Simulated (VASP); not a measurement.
# CaCo2Ge2 (I4/mmm) in VASP: notebook

Runs on CaCo2Ge2. Level: PBE. Tasks: single point, relaxation of cell and atoms.

Program: VASP 6.6.1. These are calculated values, not measurements. Logs are shortened: lines on timing, memory, paths and dates and some standing lists are left out, and cuts for length are marked.

**1. Starting point**

Symmetry: I4/mmm, No. 139, tetragonal system. The conventional cell has a = 3.941 Å, b = 3.941 Å, c = 10.277 Å, α = 90.00°, β = 90.00°, γ = 90.00°. Ca (site symmetry 4/mmm) is surrounded by 8 Ge at 3.10 Å and 8 Co at 3.24 Å. Around Co (site symmetry -4m2) lie 4 Ge at 2.31 Å. Ge (site symmetry 4mm) is surrounded by 4 Co at 2.31 Å.

The cell comes from a database or a generator and needn't be the stable form of this composition.

**2. Single point, PBE**

The input, INCAR:

```
SYSTEM = CaCo2Ge2
  ALGO = Normal
  EDIFF = 1E-6
  ENCUT = 520
  GGA = PE
  ISIF = 2
  ISMEAR = 0
  LASPH = .TRUE.
  LCHARG = .FALSE.
  LREAL = .FALSE.
  LWAVE = .FALSE.
  NBANDS = 36
  NELM = 100
  PREC = Accurate
  SIGMA = 0.1
```

The input, KPOINTS:

```
k-points
0
G
  6 6 6
  0 0 0
```

The input, POSCAR:

```
CaCo2Ge2
1.0
   -1.9702970000      1.9702970000      5.1386440000
    1.9702970000     -1.9702970000      5.1386440000
    1.9702970000      1.9702970000     -5.1386440000
Ca Co Ge
1 2 2
Direct
    0.0000000000      0.0000000000      0.0000000000
    0.2500000000      0.7500000000      0.5000000000
    0.7500000000      0.2500000000      0.5000000000
    0.3671000000      0.3671000000      0.0000000000
    0.6329000000      0.6329000000      0.0000000000
```

Potentials or basis: VASP PAW PBE potentials, release 64 (Ca_sv, Co, Ge_d).

On the command line:

```bash
$ cat potpaw_PBE.64/Ca_sv/POTCAR potpaw_PBE.64/Co/POTCAR potpaw_PBE.64/Ge_d/POTCAR > POTCAR
$ mpirun -np 1 vasp_std > vasp.out
```

OUTCAR:

```text
SYSTEM = CaCo2Ge2
   EDIFF = 1E-6
   ENCUT = 520
   GGA = PE
   ISIF = 2
   ISMEAR = 0
   LASPH = .TRUE.
   LREAL = .FALSE.
   NELM = 100
   PREC = Accurate

 ion  position               nearest neighbor table
   1  0.000  0.000  0.000-
   2  0.250  0.750  0.500-   4 2.31   5 2.31   4 2.31   5 2.31   3 2.79   3 2.79   3 2.79   3 2.79

   3  0.750  0.250  0.500-   4 2.31   5 2.31   4 2.31   5 2.31   2 2.79   2 2.79   2 2.79   2 2.79

   4  0.367  0.367  0.000-   2 2.31   3 2.31   2 2.31   3 2.31   5 2.73
   5  0.633  0.633  0.000-   2 2.31   3 2.31   2 2.31   3 2.31   4 2.73

  LATTYP: Found a body centered tetragonal cell.
 ALAT       =     3.9405940000
 C/A-ratio  =     2.6080555368

  Lattice vectors:

 A1 = (  -1.9702970000,   1.9702970000,   5.1386440000)
 A2 = (   1.9702970000,  -1.9702970000,   5.1386440000)
 A3 = (   1.9702970000,   1.9702970000,  -5.1386440000)

Analysis of symmetry for initial positions (statically):
=====================================================================
 Subroutine PRICEL returns:
 Original cell was already a primitive cell.

 Routine SETGRP: Setting up the symmetry group for a
 body centered tetragonal supercell.

 Subroutine GETGRP returns: Found 16 space group operations
 (whereof 16 operations were pure point group operations)
 out of a pool of 16 trial point group operations.

The static configuration has the point symmetry D_4h.

Analysis of symmetry for dynamics (positions and initial velocities):
=====================================================================
 Subroutine PRICEL returns:
 Original cell was already a primitive cell.

 Routine SETGRP: Setting up the symmetry group for a
 body centered tetragonal supercell.

 Subroutine GETGRP returns: Found 16 space group operations
 (whereof 16 operations were pure point group operations)
 out of a pool of 16 trial point group operations.

The dynamic configuration has the point symmetry D_4h.

 Subroutine INISYM returns: Found 16 space group operations
 (whereof 16 operations are pure point group operations),
 and found     1 'primitive' translations

----------------------------------------------------------------------------------------

                                     Primitive cell

  volume of cell :      79.7943

  direct lattice vectors                    reciprocal lattice vectors
    -1.970297000  1.970297000  5.138644000     0.000000000  0.253768848  0.097301934
     1.970297000 -1.970297000  5.138644000     0.253768848  0.000000000  0.097301934
[... 96 lines left out ...]
   NFREE  =      0    steps in history (QN), initial steepest desc. (CG)
   ISIF   =      2    stress and relaxation
   ISYM   =      2    0-nonsym 1-usesym 2-fastsym
   POTIM  = 0.5000    time-step for ionic-motion
   TEBEG  =    0.0;   TEEND  =   0.0 temperature during run
   PSTRESS=    0.0 pullay stress
   NELECT =      56.0000    total number of electrons
   NUPDOWN=      -1.0000    fix difference up-down
   EMIN   =  10.00;   EMAX   =-10.00  energy-range for DOS
   EFERMI =   0.00;   METHOD = LEGACY
   ISMEAR =     0;   SIGMA  =   0.10  broadening in eV -4-tet -1-fermi 0-gaus
   EFERMI_NEDOS =   21; number of points for ismear=-14 and -15
   IALGO  =     38    algorithm
   IMIX   =      4    mixing-type and parameters
     AMIX     =   0.40;   BMIX     =  1.00
     AMIX_MAG =   1.60;   BMIX_MAG =  1.00
  volume/ion in A,a.u.               =      15.96       107.70
  Fermi-wavevector in a.u.,A,eV,Ry     =   1.454834  2.749238 28.797314  2.116543
  Thomas-Fermi vector in A             =   2.571939
   LORBIT       =      0    0 simple, 1 ext, 2 COOP (PROOUT), +10 PAW based schemes
   GGA     = PE    functional components
   LHFCALC =     F    Hartree Fock is set to
   AEXX    =    0.0000 exact exchange contribution
   IVDW    =     0    specifies the selected vdW correction
   LEPSILON=     F    determine dielectric tensor
   LRPA    =     F    only Hartree local field effects (RPA)
 non-spin polarized calculation
 Gauss-broadening in eV      SIGMA  =   0.10
  energy-cutoff  :      520.00
  volume of cell :       79.79
 maximum number of plane-waves:      2188
 NGX is ok and might be reduce to    48
   NGX = 21   NGY = 21   NGZ = 21

 number of electron      56.0000005 magnetization

 Free energy of the ion-electron system (eV)
  ---------------------------------------------------
  ext. energy  EPLUGINS =         0.00000000
  ---------------------------------------------------
  free energy    TOTEN  =       -27.36145218 eV

  energy without entropy =      -27.35283561  energy(sigma->0) =      -27.35714390

 E-fermi :   7.1150     XC(G=0): -11.5137

 val. band max:        7.0957742350   @ k =   0.5000   0.5000   0.1667
 cond. band min:       7.1187902201   @ k =  -0.3333   0.3333   0.1667
 fundamental gap:      0.0230159851
 Fermi energy:         7.1149830273

 k-point     1 :       0.0000    0.0000    0.0000
  band No.  band energies     occupation
      1     -33.4170      2.00000
      2     -17.0508      2.00000
      3     -17.0240      2.00000
      4     -17.0240      2.00000
      5     -16.9922      2.00000
      6     -16.9922      2.00000
[... 925 lines left out ...]
     35      12.1050      0.00000
     36      12.4996      0.00000

 [... further k-points ...]

------------------------ aborting loop because EDIFF is reached ----------------------------------------

  FORCE on cell =-STRESS in cart. coord.  units (eV):
  Direction    XX          YY          ZZ          XY          YZ          ZX
  --------------------------------------------------------------------------------------
  -------------------------------------------------------------------------------------
  Total        1.8344971      1.8344971      1.6062074      0.0000000     -0.0000000      0.0000000
  in kB       36.8345770     36.8345770     32.2507860      0.0000000     -0.0000000      0.0000000
  external PRESSURE =      35.3066467 kB  Pullay stress =       0.0000000 kB

 VOLUME and BASIS-vectors are now :
 -----------------------------------------------------------------------------
  energy-cutoff  :      520.00
  volume of cell :       79.79
      direct lattice vectors                 reciprocal lattice vectors
    -1.970297000  1.970297000  5.138644000     0.000000000  0.253768848  0.097301934
     1.970297000 -1.970297000  5.138644000     0.253768848  0.000000000  0.097301934
     1.970297000  1.970297000 -5.138644000     0.253768848  0.253768848  0.000000000

 POSITION                                       TOTAL-FORCE (eV/Angst)
 -----------------------------------------------------------------------------------
      0.00000      0.00000      0.00000         0.000000      0.000000      0.000000
      1.97030      0.00000      2.56932         0.000000      0.000000      0.000000
      0.00000      1.97030      2.56932         0.000000      0.000000      0.000000
      0.00000      0.00000      3.77279         0.000000      0.000000      0.337714
      0.00000      0.00000      6.50450        -0.000000     -0.000000     -0.337714
 -----------------------------------------------------------------------------------
    total drift:                                0.000000     -0.000000      0.000000

  FREE ENERGIE OF THE ION-ELECTRON SYSTEM (eV)
  ---------------------------------------------------
  free  energy   TOTEN  =       -27.3614521815 eV

  energy  without entropy=      -27.3528356087  energy(sigma->0) =      -27.35714390
```

OSZICAR:

```text
N       E                     dE             d eps       ncg     rms          rms(c)
DAV:   1     0.541772459076E+03    0.54177E+03   -0.26121E+04  2492   0.361E+03
DAV:   2     0.566099929559E+02   -0.48516E+03   -0.46947E+03  2160   0.753E+02
DAV:   3    -0.248373593514E+02   -0.81447E+02   -0.79381E+02  2196   0.212E+02
DAV:   4    -0.302730367740E+02   -0.54357E+01   -0.53782E+01  3156   0.601E+01
DAV:   5    -0.305076664241E+02   -0.23463E+00   -0.23426E+00  3484   0.104E+01    0.179E+01
DAV:   6    -0.417760573459E+02   -0.11268E+02   -0.91493E+01  2712   0.894E+01    0.337E+01
DAV:   7    -0.272718475174E+02    0.14504E+02   -0.44010E+01  2512   0.665E+01    0.398E+00
DAV:   8    -0.274245650342E+02   -0.15272E+00   -0.40058E+00  2816   0.113E+01    0.275E+00
DAV:   9    -0.273657531878E+02    0.58812E-01   -0.52369E-01  3492   0.690E+00    0.979E-01
DAV:  10    -0.273619243805E+02    0.38288E-02   -0.46745E-02  3028   0.185E+00    0.443E-01
DAV:  11    -0.273616588663E+02    0.26551E-03   -0.51978E-03  3100   0.671E-01    0.241E-01
DAV:  12    -0.273614873493E+02    0.17152E-03   -0.51950E-04  2996   0.225E-01    0.108E-01
DAV:  13    -0.273614521640E+02    0.35185E-04   -0.12615E-04  3248   0.797E-02    0.289E-02
DAV:  14    -0.273614524800E+02   -0.31601E-06   -0.19856E-05  2288   0.270E-02    0.149E-02
DAV:  15    -0.273614521815E+02    0.29853E-06   -0.19858E-06  1936   0.143E-02
   1 F= -.27361452E+02 E0= -.27357144E+02  d E =-.861657E-02
```

It took 1.7 min on 1 thread of Intel Xeon 6975P-C (Granite Rapids), shared host; peak memory 0.37 GiB.

What came out:

* Free energy: -27.3615 eV
* Pressure: 3.5 GPa
* Largest force: 0.338 eV/Å
* Band gap on the k mesh: none (metal or under the smearing width)

Forces in eV/Å, atoms in the order of the input:
```
Ca   0.000  0.000  0.000
Co   0.000  0.000  0.000
Co   0.000  0.000  0.000
Ge   0.000  0.000  0.338
Ge   0.000  0.000 -0.338
```

Stress tensor (GPa, compression positive):
```
3.68 0.00 0.00
0.00 3.68 0.00
0.00 0.00 3.23
```

Levels at points of the mesh, in eV from the Fermi level:
```tsv
k point	band 24	band 25	band 26	band 27	band 28	band 29	band 30	band 31	band 32	band 33
(0.00, 0.00, 0.00)	-1.01	-0.77	-0.65	-0.32	-0.32	-0.09	1.05	2.77	2.77	4.20
(0.50, 0.00, 0.00)	-1.54	-1.37	-1.35	-1.02	-0.57	1.01	1.88	2.03	3.09	3.80
(0.50, 0.50, 0.00)	-1.87	-1.69	-0.96	-0.79	-0.78	-0.65	0.27	0.40	2.32	4.54
(0.50, 0.50, 0.50)	-1.45	-0.65	-0.23	-0.23	-0.09	0.95	1.75	2.84	3.57	3.57
```

Caveat: the k mesh is coarse (spacing up to 0.38 Å⁻¹), so the values aren't converged. Spin polarisation is off, so any magnetic state and its effect on volume and gap are missing.

**3. Single point, PBE**

This run uses another cell than the first one, of 16.37 Å³/atom, 1.026 times its volume.

The input, INCAR:

```
SYSTEM = CaCo2Ge2
PREC = Accurate ; ENCUT = 520
EDIFF = 1E-6 ; ISMEAR = 0
SIGMA = 0.1 ; LREAL = .FALSE.
LASPH = .TRUE. ; NELM = 100
ALGO = Normal ; ISIF = 2
LWAVE = .FALSE. ; LCHARG = .FALSE.
GGA = PE ; NBANDS = 36
```

The input, KPOINTS:

```
regular mesh
0
G
  6 6 6
  0 0 0
```

The input, POSCAR:

```
CaCo2Ge2
1.0
   -1.9858438438      1.9858438438      5.1897024642
    1.9858438438     -1.9858438438      5.1897024642
    1.9858438438      1.9858438438     -5.1897024642
Ca Co Ge
1 2 2
Direct
    0.0000000000      0.0000000000      0.0000000000
    0.2500000000      0.7500000000      0.5000000000
    0.7500000000      0.2500000000      0.5000000000
    0.3678631948      0.3678631948      0.0000000000
    0.6321368052      0.6321368052      0.0000000000
```

Potentials or basis: VASP PAW PBE potentials, release 64 (Ca_sv, Co, Ge_d).

On the command line:

```bash
$ cat potpaw_PBE.64/Ca_sv/POTCAR potpaw_PBE.64/Co/POTCAR potpaw_PBE.64/Ge_d/POTCAR > POTCAR
$ mpirun -np 1 vasp_std > vasp.out
```

OUTCAR:

```text
SYSTEM = CaCo2Ge2
   PREC = Accurate
   ENCUT = 520
   EDIFF = 1E-6
   ISMEAR = 0
   LREAL = .FALSE.
   LASPH = .TRUE.
   NELM = 100
   ISIF = 2
   GGA = PE

 ion  position               nearest neighbor table
   1  0.000  0.000  0.000-
   2  0.250  0.750  0.500-   5 2.33   4 2.33   4 2.33   5 2.33   3 2.81   3 2.81   3 2.81   3 2.81

   3  0.750  0.250  0.500-   5 2.33   4 2.33   4 2.33   5 2.33   2 2.81   2 2.81   2 2.81   2 2.81

   4  0.368  0.368  0.000-   2 2.33   3 2.33   2 2.33   3 2.33   5 2.74
   5  0.632  0.632  0.000-   2 2.33   3 2.33   2 2.33   3 2.33   4 2.74

  LATTYP: Found a body centered tetragonal cell.
 ALAT       =     3.9716876876
 C/A-ratio  =     2.6133487184

  Lattice vectors:

 A1 = (  -1.9858438438,   1.9858438438,   5.1897024642)
 A2 = (   1.9858438438,  -1.9858438438,   5.1897024642)
 A3 = (   1.9858438438,   1.9858438438,  -5.1897024642)

Analysis of symmetry for initial positions (statically):
=====================================================================
 Subroutine PRICEL returns:
 Original cell was already a primitive cell.

[... 179 lines left out ...]
 val. band max:        6.8427046924   @ k =   0.5000   0.5000   0.1667
 cond. band min:       6.8543243636   @ k =  -0.3333   0.3333   0.1667
 fundamental gap:      0.0116196712
 Fermi energy:         6.8507504440

 k-point     1 :       0.0000    0.0000    0.0000
  band No.  band energies     occupation
      1     -33.7551      2.00000
      2     -17.3033      2.00000
      3     -17.2767      2.00000
      4     -17.2767      2.00000
      5     -17.2456      2.00000
      6     -17.2456      2.00000
[... 925 lines left out ...]
     35      11.7294      0.00000
     36      12.0481      0.00000

 [... further k-points ...]

------------------------ aborting loop because EDIFF is reached ----------------------------------------

  FORCE on cell =-STRESS in cart. coord.  units (eV):
  Direction    XX          YY          ZZ          XY          YZ          ZX
  --------------------------------------------------------------------------------------
  -------------------------------------------------------------------------------------
  Total        0.1566581      0.1566581      0.0338276      0.0000000      0.0000000      0.0000000
  in kB        3.0659896      3.0659896      0.6620478      0.0000000      0.0000000      0.0000000
  external PRESSURE =       2.2646757 kB  Pullay stress =       0.0000000 kB

 VOLUME and BASIS-vectors are now :
 -----------------------------------------------------------------------------
  energy-cutoff  :      520.00
  volume of cell :       81.86
      direct lattice vectors                 reciprocal lattice vectors
    -1.985843844  1.985843844  5.189702464     0.000000000  0.251782134  0.096344637
     1.985843844 -1.985843844  5.189702464     0.251782134  0.000000000  0.096344637
     1.985843844  1.985843844 -5.189702464     0.251782134  0.251782134  0.000000000

 POSITION                                       TOTAL-FORCE (eV/Angst)
 -----------------------------------------------------------------------------------
      0.00000      0.00000      0.00000        -0.000000     -0.000000      0.000000
      1.98584     -0.00000      2.59485        -0.000000     -0.000000      0.000000
     -0.00000      1.98584      2.59485        -0.000000     -0.000000      0.000000
      0.00000      0.00000      3.81820         0.000000      0.000000      0.028164
      0.00000      0.00000      6.56120         0.000000      0.000000     -0.028164
 -----------------------------------------------------------------------------------
    total drift:                                0.000000     -0.000000      0.000000

  FREE ENERGIE OF THE ION-ELECTRON SYSTEM (eV)
  ---------------------------------------------------
  free  energy   TOTEN  =       -27.3886033861 eV

  energy  without entropy=      -27.3794902389  energy(sigma->0) =      -27.38404681
```

It took 1.7 min on 1 thread of Intel Xeon 6975P-C (Granite Rapids), shared host; peak memory 0.37 GiB.

Results:

| Item | Value |
| --- | --- |
| Free energy | -27.3886 eV |
| Pressure | 0.2 GPa |
| Largest force | 0.028 eV/Å |
| Band gap on the k mesh | none (metal or under the smearing width) |

Forces on the atoms (eV/Å):
```
Ca   0.000  0.000  0.000
Co   0.000  0.000  0.000
Co   0.000  0.000  0.000
Ge   0.000  0.000  0.028
Ge   0.000  0.000 -0.028
```

Caveat: the k mesh is coarse (spacing up to 0.37 Å⁻¹), so the values aren't converged.

**4. Relaxation of cell and atoms, PBE**

The input, INCAR:

```
PREC = Accurate
ENCUT = 600
EDIFF = 1E-6
ISMEAR = 0
SIGMA = 0.1
LREAL = F
LASPH = T
NELM = 100
ALGO = Normal
ISIF = 3
LWAVE = F
LCHARG = F
GGA = PE
IBRION = 2
NSW = 60
EDIFFG = -0.04
```

The input, KPOINTS:

```
Automatic mesh
0
Gamma
  6 6 6
```

The input, POSCAR:

```
CaCo2Ge2
1.0
   -1.9702970000      1.9702970000      5.1386440000
    1.9702970000     -1.9702970000      5.1386440000
    1.9702970000      1.9702970000     -5.1386440000
Ca Co Ge
1 2 2
Direct
    0.0000000000      0.0000000000      0.0000000000
    0.2500000000      0.7500000000      0.5000000000
    0.7500000000      0.2500000000      0.5000000000
    0.3671000000      0.3671000000      0.0000000000
    0.6329000000      0.6329000000      0.0000000000
```

On the command line:

```bash
$ cat potpaw_PBE.64/Ca_sv/POTCAR potpaw_PBE.64/Co/POTCAR potpaw_PBE.64/Ge_d/POTCAR > POTCAR
$ mpirun -np 1 vasp_std > vasp.out
```

Wall time 3.9 min (1 thread of Intel Xeon 6975P-C (Granite Rapids), shared host); peak memory 0.4 GiB.

Results (log left out):

```
Free energy                            : -27.3881 eV
Relaxed volume                         : 16.40 Å³/atom
Relaxed cell                           : a = 5.896 Å, b = 5.896 Å, c = 5.896 Å, α = 140.57°, β = 140.57°, γ = 56.99°
Space group after relaxing (to 0.05 Å) : I4/mmm (No. 139)
Energy gained by relaxing              : 5.4 meV/atom
Ionic steps                            : 3
Pressure after relaxing                : 0.0 GPa
Band gap on the k mesh                 : none (metal or under the smearing width)
```

Stress tensor (GPa, compression positive):
```
-0.03  0.00  0.00
 0.00 -0.03  0.00
 0.00  0.00  0.05
```

The path:
```
step  energy change (eV)  largest force (eV/Å)  pressure (GPa)  volume (Å³)
   1              0.0000                0.3376            3.54        79.79
   2             -0.0083                0.2533           -2.68        83.93
   3             -0.0268                0.0016            0.00        82.01
```

Final structure:
```cif
data_structure
_symmetry_space_group_name_H-M 'P 1'
_symmetry_Int_Tables_number 1
_cell_length_a 5.8961
_cell_length_b 5.8961
_cell_length_c 5.8961
_cell_angle_alpha 140.567
_cell_angle_beta 140.567
_cell_angle_gamma 56.994
_cell_volume 82.01
loop_
_atom_site_label
_atom_site_type_symbol
_atom_site_fract_x
_atom_site_fract_y
_atom_site_fract_z
_atom_site_occupancy
Ca1 Ca 0.00000 0.00000 0.00000 1
Co1 Co 0.25000 0.75000 0.50000 1
Co2 Co 0.75000 0.25000 0.50000 1
Ge1 Ge 0.36797 0.36797 0.00000 1
Ge2 Ge 0.63203 0.63203 0.00000 1
```

Levels at points of the mesh, in eV from the Fermi level:
| k point | band 24 | band 25 | band 26 | band 27 | band 28 | band 29 | band 30 | band 31 | band 32 | band 33 |
| --- | --- | --- | --- | --- | --- | --- | --- | --- | --- | --- |
| (0.00, 0.00, 0.00) | -0.96 | -0.75 | -0.61 | -0.28 | -0.28 | -0.08 | 1.08 | 2.66 | 2.66 | 4.13 |
| (0.50, 0.00, 0.00) | -1.46 | -1.30 | -1.28 | -0.98 | -0.54 | 0.98 | 1.82 | 2.00 | 3.01 | 3.75 |
| (0.50, 0.50, 0.00) | -1.78 | -1.61 | -0.92 | -0.75 | -0.74 | -0.61 | 0.26 | 0.39 | 2.25 | 4.42 |
| (0.50, 0.50, 0.50) | -1.38 | -0.61 | -0.21 | -0.21 | -0.08 | 0.93 | 1.74 | 2.71 | 3.49 | 3.49 |

Caveat: the k mesh is coarse (spacing up to 0.38 Å⁻¹), so the values aren't converged. Spin polarisation is off, so any magnetic state and its effect on volume and gap are missing.

**5. Summary**

| task | cell | cutoff (eV) | gap on the mesh (eV) | pressure (GPa) | largest force (eV/Å) |
| --- | --- | --- | --- | --- | --- |
| single point | I4/mmm, 15.96 Å³/atom | 520 | none | 3.5 | 0.34 |
| single point | I4/mmm, 16.37 Å³/atom | 520 | none | 0.2 | 0.03 |
| relaxation of cell and atoms | relaxed | 600 | none | 0.0 | - |

Alike in all rows: level PBE; potentials or basis VASP PAW PBE potentials, release 64 (Ca_sv, Co, Ge_d); no spin polarisation; k mesh 6 × 6 × 6; smearing gaussian 0.1 eV; the mesh is coarse, so values aren't converged.

Caveats: all runs use coarse meshes.

Total energies depend on the potentials used, so only differences within one code and one set of settings carry meaning.
